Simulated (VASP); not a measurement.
# LiPb (Pm-3m) in VASP: single point with r2SCAN

Aim: the single point of LiPb with r2SCAN.

Program: VASP 6.6.1. These are calculated values, not measurements. Logs are shortened: lines on timing, memory, paths and dates and some standing lists are left out, and cuts for length are marked.

**1. Starting point**

The structure is cubic, space group Pm-3m (No. 221). Conventional cell: a = 3.522 Å, b = 3.522 Å, c = 3.522 Å, α = 90.00°, β = 90.00°, γ = 90.00°. Around Li (site symmetry m-3m) lie 8 Pb at 3.05 Å. Pb (site symmetry m-3m) has 8 Li at 3.05 Å as nearest neighbours.

**2. Single point, r2SCAN**

Input file POSCAR:

```
LiPb
1.0
    3.5220000000      0.0000000000      0.0000000000
    0.0000000000      3.5220000000      0.0000000000
    0.0000000000      0.0000000000      3.5220000000
Li Pb
1 1
Direct
    0.5000000000      0.5000000000      0.5000000000
    0.0000000000      0.0000000000      0.0000000000
```

Input file INCAR.step1:

```
PREC = Accurate
ENCUT = 520
ISMEAR = -1
SIGMA = 0.03
LREAL = False
LASPH = True
NELM = 100
NBANDS = 16
GGA = PE
ALGO = Normal
EDIFF = 1E-4
LWAVE = True
LCHARG = False
```

Input file INCAR.step2:

```
PREC = Accurate
ENCUT = 520
EDIFF = 1E-6
ISMEAR = -1
SIGMA = 0.03
LREAL = False
LASPH = True
NELM = 100
ALGO = Normal
ISIF = 2
LWAVE = False
LCHARG = False
METAGGA = R2SCAN
LMIXTAU = True
NBANDS = 16
ISTART = 1
```

Input file KPOINTS:

```
Automatic mesh
0
Gamma
  10 10 10
```

Potentials or basis: VASP PAW PBE potentials, release 64 (Li_sv, Pb_d).

Launch:

```sh
$ cat potpaw_PBE.64/Li_sv/POTCAR potpaw_PBE.64/Pb_d/POTCAR > POTCAR
$ cp INCAR.step1 INCAR
$ mpirun -np 1 vasp_std > vasp.out
$ cp INCAR.step2 INCAR
$ mpirun -np 1 vasp_std > vasp.out
```

OUTCAR:

```text
PREC = Accurate
   ENCUT = 520
   EDIFF = 1E-6
   ISMEAR = -1
   LREAL = False
   LASPH = True
   NELM = 100
   ISIF = 2
   METAGGA = R2SCAN
   ISTART = 1

 ion  position               nearest neighbor table
   1  0.500  0.500  0.500-   2 3.05   2 3.05   2 3.05   2 3.05   2 3.05   2 3.05   2 3.05   2 3.05

   2  0.000  0.000  0.000-   1 3.05   1 3.05   1 3.05   1 3.05   1 3.05   1 3.05   1 3.05   1 3.05

  LATTYP: Found a simple cubic cell.
 ALAT       =     3.5220000000

  Lattice vectors:

 A1 = (   3.5220000000,   0.0000000000,   0.0000000000)
 A2 = (   0.0000000000,   3.5220000000,   0.0000000000)
 A3 = (   0.0000000000,   0.0000000000,   3.5220000000)

Analysis of symmetry for initial positions (statically):
=====================================================================
 Subroutine PRICEL returns:
 Original cell was already a primitive cell.

 Routine SETGRP: Setting up the symmetry group for a
 simple cubic supercell.

 Subroutine GETGRP returns: Found 48 space group operations
 (whereof 48 operations were pure point group operations)
 out of a pool of 48 trial point group operations.

The static configuration has the point symmetry O_h .

Analysis of symmetry for dynamics (positions and initial velocities):
=====================================================================
 Subroutine PRICEL returns:
 Original cell was already a primitive cell.

 Routine SETGRP: Setting up the symmetry group for a
 simple cubic supercell.

 Subroutine GETGRP returns: Found 48 space group operations
 (whereof 48 operations were pure point group operations)
 out of a pool of 48 trial point group operations.

The dynamic configuration has the point symmetry O_h .

 Subroutine INISYM returns: Found 48 space group operations
 (whereof 48 operations are pure point group operations),
 and found     1 'primitive' translations

----------------------------------------------------------------------------------------

                                     Primitive cell

  volume of cell :      43.6886

  direct lattice vectors                    reciprocal lattice vectors
     3.522000000  0.000000000  0.000000000     0.283929585  0.000000000  0.000000000
     0.000000000  3.522000000  0.000000000     0.000000000  0.283929585  0.000000000
     0.000000000  0.000000000  3.522000000     0.000000000  0.000000000  0.283929585

  length of vectors
     3.522000000  3.522000000  3.522000000     0.283929585  0.283929585  0.283929585

  position of ions in fractional coordinates (direct lattice)
     0.500000000  0.500000000  0.500000000
     0.000000000  0.000000000  0.000000000

  ion indices of the primitive-cell ions
   primitive index   ion index
                 1           1
                 2           2

----------------------------------------------------------------------------------------

 KPOINTS: Automatic mesh

Automatic generation of k-mesh.
 Grid dimensions read from file:
 generate k-points for:   10   10   10

 Generating k-lattice:

  Cartesian coordinates                     Fractional coordinates (reciprocal lattice)
     0.028392959  0.000000000  0.000000000     0.100000000  0.000000000  0.000000000
     0.000000000  0.028392959  0.000000000     0.000000000  0.100000000  0.000000000
     0.000000000  0.000000000  0.028392959     0.000000000  0.000000000  0.100000000

  Length of vectors
     0.028392959  0.028392959  0.028392959

  Shift w.r.t. Gamma in fractional coordinates (k-lattice)
     0.000000000  0.000000000  0.000000000

 Subroutine IBZKPT returns following result:
 ===========================================

 Found     56 irreducible k-points:

 Following reciprocal coordinates:
            Coordinates               Weight
  0.000000  0.000000  0.000000      1.000000
  0.100000  0.000000  0.000000      6.000000
  0.200000  0.000000  0.000000      6.000000
  0.300000  0.000000  0.000000      6.000000
  0.400000  0.000000  0.000000      6.000000
  0.500000  0.000000  0.000000      3.000000
[... 16 lines left out ...]
  0.200000  0.100000  0.100000     24.000000
  0.300000  0.100000  0.100000     24.000000
 [... further k-points ...]
   k-points           NKPTS =     56   k-points in BZ     NKDIM =     56   number of bands    NBANDS=     16
   number of dos      NEDOS =    301   number of ions     NIONS =      2
   total plane-waves  NPLWV =  21952
   dimension x,y,z NGX =    28 NGY =   28 NGZ =   28
   dimension x,y,z NGXF=    56 NGYF=   56 NGZF=   56
   ions per type =               1   1
   NGX,Y,Z   is equivalent  to a cutoff of  13.22, 13.22, 13.22 a.u.
   NGXF,Y,Z  is equivalent  to a cutoff of  26.43, 26.43, 26.43 a.u.
 SYSTEM =  unknown system
   PREC   = accura    normal or accurate (medium, high low for compatibility)
   ISTART =      1    job   : 0-new  1-cont  2-samecut
   ICHARG =      0    charge: 1-file 2-atom 10-const
   ISPIN  =      1    spin polarized calculation?
   LNONCOLLINEAR =      F non collinear calculations
   LSORBIT =      F    spin-orbit coupling
   LASPH  =      T    aspherical Exc in radial PAW
   ENCUT  =  520.0 eV  38.22 Ry    6.18 a.u.   6.55  6.55  6.55*2*pi/ulx,y,z
   NELM   =    100;   NELMIN=  2; NELMDL=  0     # of ELM steps
   EDIFF  = 0.1E-05   stopping-criterion for ELM
   LREAL  =      F    real-space projection
   EDIFFG = 0.1E-04   stopping-criterion for IOM
   NSW    =      0    number of steps for IOM
   IBRION =     -1    ionic relax: 0-MD 1-quasi-New 2-CG
   NFREE  =      0    steps in history (QN), initial steepest desc. (CG)
   ISIF   =      2    stress and relaxation
   ISYM   =      2    0-nonsym 1-usesym 2-fastsym
   POTIM  = 0.5000    time-step for ionic-motion
   TEBEG  =    0.0;   TEEND  =   0.0 temperature during run
   PSTRESS=    0.0 pullay stress
   NELECT =      17.0000    total number of electrons
   NUPDOWN=      -1.0000    fix difference up-down
   EMIN   =  10.00;   EMAX   =-10.00  energy-range for DOS
   EFERMI =   0.00;   METHOD = LEGACY
   ISMEAR =    -1;   SIGMA  =   0.03  broadening in eV -4-tet -1-fermi 0-gaus
   EFERMI_NEDOS =   21; number of points for ismear=-14 and -15
   IALGO  =     38    algorithm
   IMIX   =      4    mixing-type and parameters
     AMIX     =   0.40;   BMIX     =  1.00
     AMIX_MAG =   1.60;   BMIX_MAG =  1.00
  volume/ion in A,a.u.               =      21.84       147.41
  Fermi-wavevector in a.u.,A,eV,Ry     =   1.195185  2.258572 19.435475  1.428467
  Thomas-Fermi vector in A             =   2.331157
   LORBIT       =      0    0 simple, 1 ext, 2 COOP (PROOUT), +10 PAW based schemes
   METAGGA = R2SCAN    functional components
   LHFCALC =     F    Hartree Fock is set to
   AEXX    =    0.0000 exact exchange contribution
   IVDW    =     0    specifies the selected vdW correction
   LEPSILON=     F    determine dielectric tensor
   LRPA    =     F    only Hartree local field effects (RPA)
 non-spin polarized calculation
  energy-cutoff  :      520.00
  volume of cell :       43.69
 maximum number of plane-waves:      1208
 NGX is ok and might be reduce to    28
   NGX = 13   NGY = 13   NGZ = 13

 number of electron      17.0000015 magnetization

 Free energy of the ion-electron system (eV)
  ---------------------------------------------------
  ext. energy  EPLUGINS =         0.00000000
  ---------------------------------------------------
  free energy    TOTEN  =       -59.33759726 eV

  energy without entropy =      -59.33622177  energy(sigma->0) =      -59.33690952

 E-fermi :   5.6614     XC(G=0): -10.2530

 val. band max:        5.6589335174   @ k =   0.5000   0.3000   0.3000
 cond. band min:       5.6753690880   @ k =   0.2000   0.2000   0.0000
 fundamental gap:      0.0164355706
 Fermi energy:         5.6614489993

 k-point     1 :       0.0000    0.0000    0.0000
  band No.  band energies     occupation
      1     -42.8832      2.00000
      2     -11.8703      2.00000
      3     -11.8703      2.00000
      4     -11.5905      2.00000
      5     -11.5905      2.00000
      6     -11.5905      2.00000
[... 8 lines left out ...]
     15      19.7541      0.00000
     16      19.7541      0.00000

 k-point     2 :       0.1000    0.0000    0.0000
  band No.  band energies     occupation
      1     -42.8831      2.00000
      2     -11.8686      2.00000
      3     -11.8466      2.00000
      4     -11.5992      2.00000
      5     -11.5992      2.00000
      6     -11.5898      2.00000
[... 8 lines left out ...]
     15      19.0533      0.00000
     16      19.2962      0.00000

 k-point     3 :       0.2000    0.0000    0.0000
  band No.  band energies     occupation
      1     -42.8827      2.00000
      2     -11.8643      2.00000
      3     -11.7850      2.00000
      4     -11.6217      2.00000
      5     -11.6217      2.00000
      6     -11.5878      2.00000
[... 8 lines left out ...]
     15      17.4560      0.00000
     16      18.4832      0.00000

 k-point     4 :       0.3000    0.0000    0.0000
  band No.  band energies     occupation
      1     -42.8823      2.00000
      2     -11.8589      2.00000
      3     -11.7097      2.00000
      4     -11.6494      2.00000
      5     -11.6494      2.00000
      6     -11.5853      2.00000
[... 8 lines left out ...]
     15      17.0384      0.00000
     16      17.5275      0.00000

 k-point     5 :       0.4000    0.0000    0.0000
  band No.  band energies     occupation
      1     -42.8820      2.00000
      2     -11.8546      2.00000
      3     -11.6716      2.00000
      4     -11.6716      2.00000
      5     -11.6496      2.00000
      6     -11.5833      2.00000
[... 8 lines left out ...]
     15      16.2381      0.00000
     16      16.5215      0.00000

 k-point     6 :       0.5000    0.0000    0.0000
  band No.  band energies     occupation
      1     -42.8818      2.00000
      2     -11.8529      2.00000
      3     -11.6800      2.00000
      4     -11.6800      2.00000
      5     -11.6267      2.00000
      6     -11.5826      2.00000
[... 8 lines left out ...]
     15      15.5139      0.00000
     16      16.3075      0.00000

 k-point     7 :       0.1000    0.1000    0.0000
  band No.  band energies     occupation
      1     -42.8830      2.00000
      2     -11.8561      2.00000
      3     -11.8336      2.00000
      4     -11.6081      2.00000
      5     -11.5988      2.00000
      6     -11.5979      2.00000
[... 8 lines left out ...]
     15      18.6873      0.00000
     16      19.1247      0.00000

 k-point     8 :       0.2000    0.1000    0.0000
  band No.  band energies     occupation
      1     -42.8826      2.00000
      2     -11.8478      2.00000
      3     -11.7754      2.00000
      4     -11.6313      2.00000
      5     -11.6208      2.00000
      6     -11.5962      2.00000
[... 8 lines left out ...]
     15      17.4067      0.00000
     16      18.3477      0.00000

 k-point     9 :       0.3000    0.1000    0.0000
  band No.  band energies     occupation
      1     -42.8822      2.00000
      2     -11.8418      2.00000
      3     -11.6999      2.00000
      4     -11.6598      2.00000
      5     -11.6483      2.00000
      6     -11.5937      2.00000
[... 8 lines left out ...]
     15      17.1469      0.00000
     16      18.7720      0.00000
[... 172 lines left out ...]
 k-point    19 :       0.4000    0.4000    0.0000
  band No.  band energies     occupation
      1     -42.8809      2.00000
      2     -11.7755      2.00000
      3     -11.7489      2.00000
      4     -11.6613      2.00000
      5     -11.6604      2.00000
      6     -11.4939      2.00000
[... 8 lines left out ...]
     15      18.4577      0.00000
     16      18.4838      0.00000

 k-point    20 :       0.5000    0.4000    0.0000
  band No.  band energies     occupation
      1     -42.8808      2.00000
      2     -11.7861      2.00000
      3     -11.7437      2.00000
      4     -11.6690      2.00000
      5     -11.6598      2.00000
      6     -11.4718      2.00000
[... 8 lines left out ...]
     15      18.1294      0.00000
     16      18.7213      0.00000

 k-point    21 :       0.5000    0.5000    0.0000
  band No.  band energies     occupation
      1     -42.8807      2.00000
      2     -11.7971      2.00000
      3     -11.7378      2.00000
      4     -11.6679      2.00000
      5     -11.6679      2.00000
      6     -11.4499      2.00000
[... 8 lines left out ...]
     15      17.5733      0.00000
     16      18.2943      0.00000

 k-point    22 :       0.1000    0.1000    0.1000
  band No.  band energies     occupation
      1     -42.8829      2.00000
      2     -11.8320      2.00000
      3     -11.8320      2.00000
      4     -11.6081      2.00000
      5     -11.6068      2.00000
      6     -11.6068      2.00000
[... 8 lines left out ...]
     15      17.8711      0.00000
     16      17.8711      0.00000

 k-point    23 :       0.2000    0.1000    0.1000
  band No.  band energies     occupation
      1     -42.8825      2.00000
      2     -11.8279      2.00000
      3     -11.7691      2.00000
      4     -11.6307      2.00000
      5     -11.6300      2.00000
      6     -11.6050      2.00000
[... 8 lines left out ...]
     15      16.7380      0.00000
     16      17.7633      0.00000

 k-point    24 :       0.3000    0.1000    0.1000
  band No.  band energies     occupation
      1     -42.8821      2.00000
      2     -11.8227      2.00000
      3     -11.6922      2.00000
      4     -11.6589      2.00000
      5     -11.6585      2.00000
      6     -11.6023      2.00000
[... 8 lines left out ...]
     15      17.4466      0.00000
     16      19.2565      0.00000

 [... further k-points ...]

------------------------ aborting loop because EDIFF is reached ----------------------------------------

  FORCE on cell =-STRESS in cart. coord.  units (eV):
  Direction    XX          YY          ZZ          XY          YZ          ZX
  --------------------------------------------------------------------------------------
  -------------------------------------------------------------------------------------
  Total        0.0706866      0.0706866      0.0706866      0.0000000      0.0000000     -0.0000000
  in kB        2.5922663      2.5922663      2.5922663      0.0000000      0.0000000     -0.0000000
  external PRESSURE =       2.5922663 kB  Pullay stress =       0.0000000 kB

 VOLUME and BASIS-vectors are now :
 -----------------------------------------------------------------------------
  energy-cutoff  :      520.00
  volume of cell :       43.69
      direct lattice vectors                 reciprocal lattice vectors
     3.522000000  0.000000000  0.000000000     0.283929585  0.000000000  0.000000000
     0.000000000  3.522000000  0.000000000     0.000000000  0.283929585  0.000000000
     0.000000000  0.000000000  3.522000000     0.000000000  0.000000000  0.283929585

 POSITION                                       TOTAL-FORCE (eV/Angst)
 -----------------------------------------------------------------------------------
      1.76100      1.76100      1.76100         0.000000      0.000000      0.000000
      0.00000      0.00000      0.00000         0.000000      0.000000      0.000000
 -----------------------------------------------------------------------------------
    total drift:                                0.000000      0.000000      0.000000

  FREE ENERGIE OF THE ION-ELECTRON SYSTEM (eV)
  ---------------------------------------------------
  free  energy   TOTEN  =       -59.3375972622 eV

  energy  without entropy=      -59.3362217733  energy(sigma->0) =      -59.33690952
```

Wall time 1.8 min (1 thread of AMD EPYC 7R13 (Zen 3), shared host); peak memory 0.16 GiB.

Results:

| Quantity | Value |
| --- | --- |
| Free energy | -59.3376 eV |
| Band gap on the k mesh | none (metal or under the smearing width) |

Caveat: the cutoff is under 1.25 times the usual one of these potentials, so pressure, stress and relaxed cells hold a basis-set (Pulay) error; the PAW data sets were made with another functional, which shifts forces and pressure a little. The run has no spin-orbit coupling, so splittings on Pb are missing.
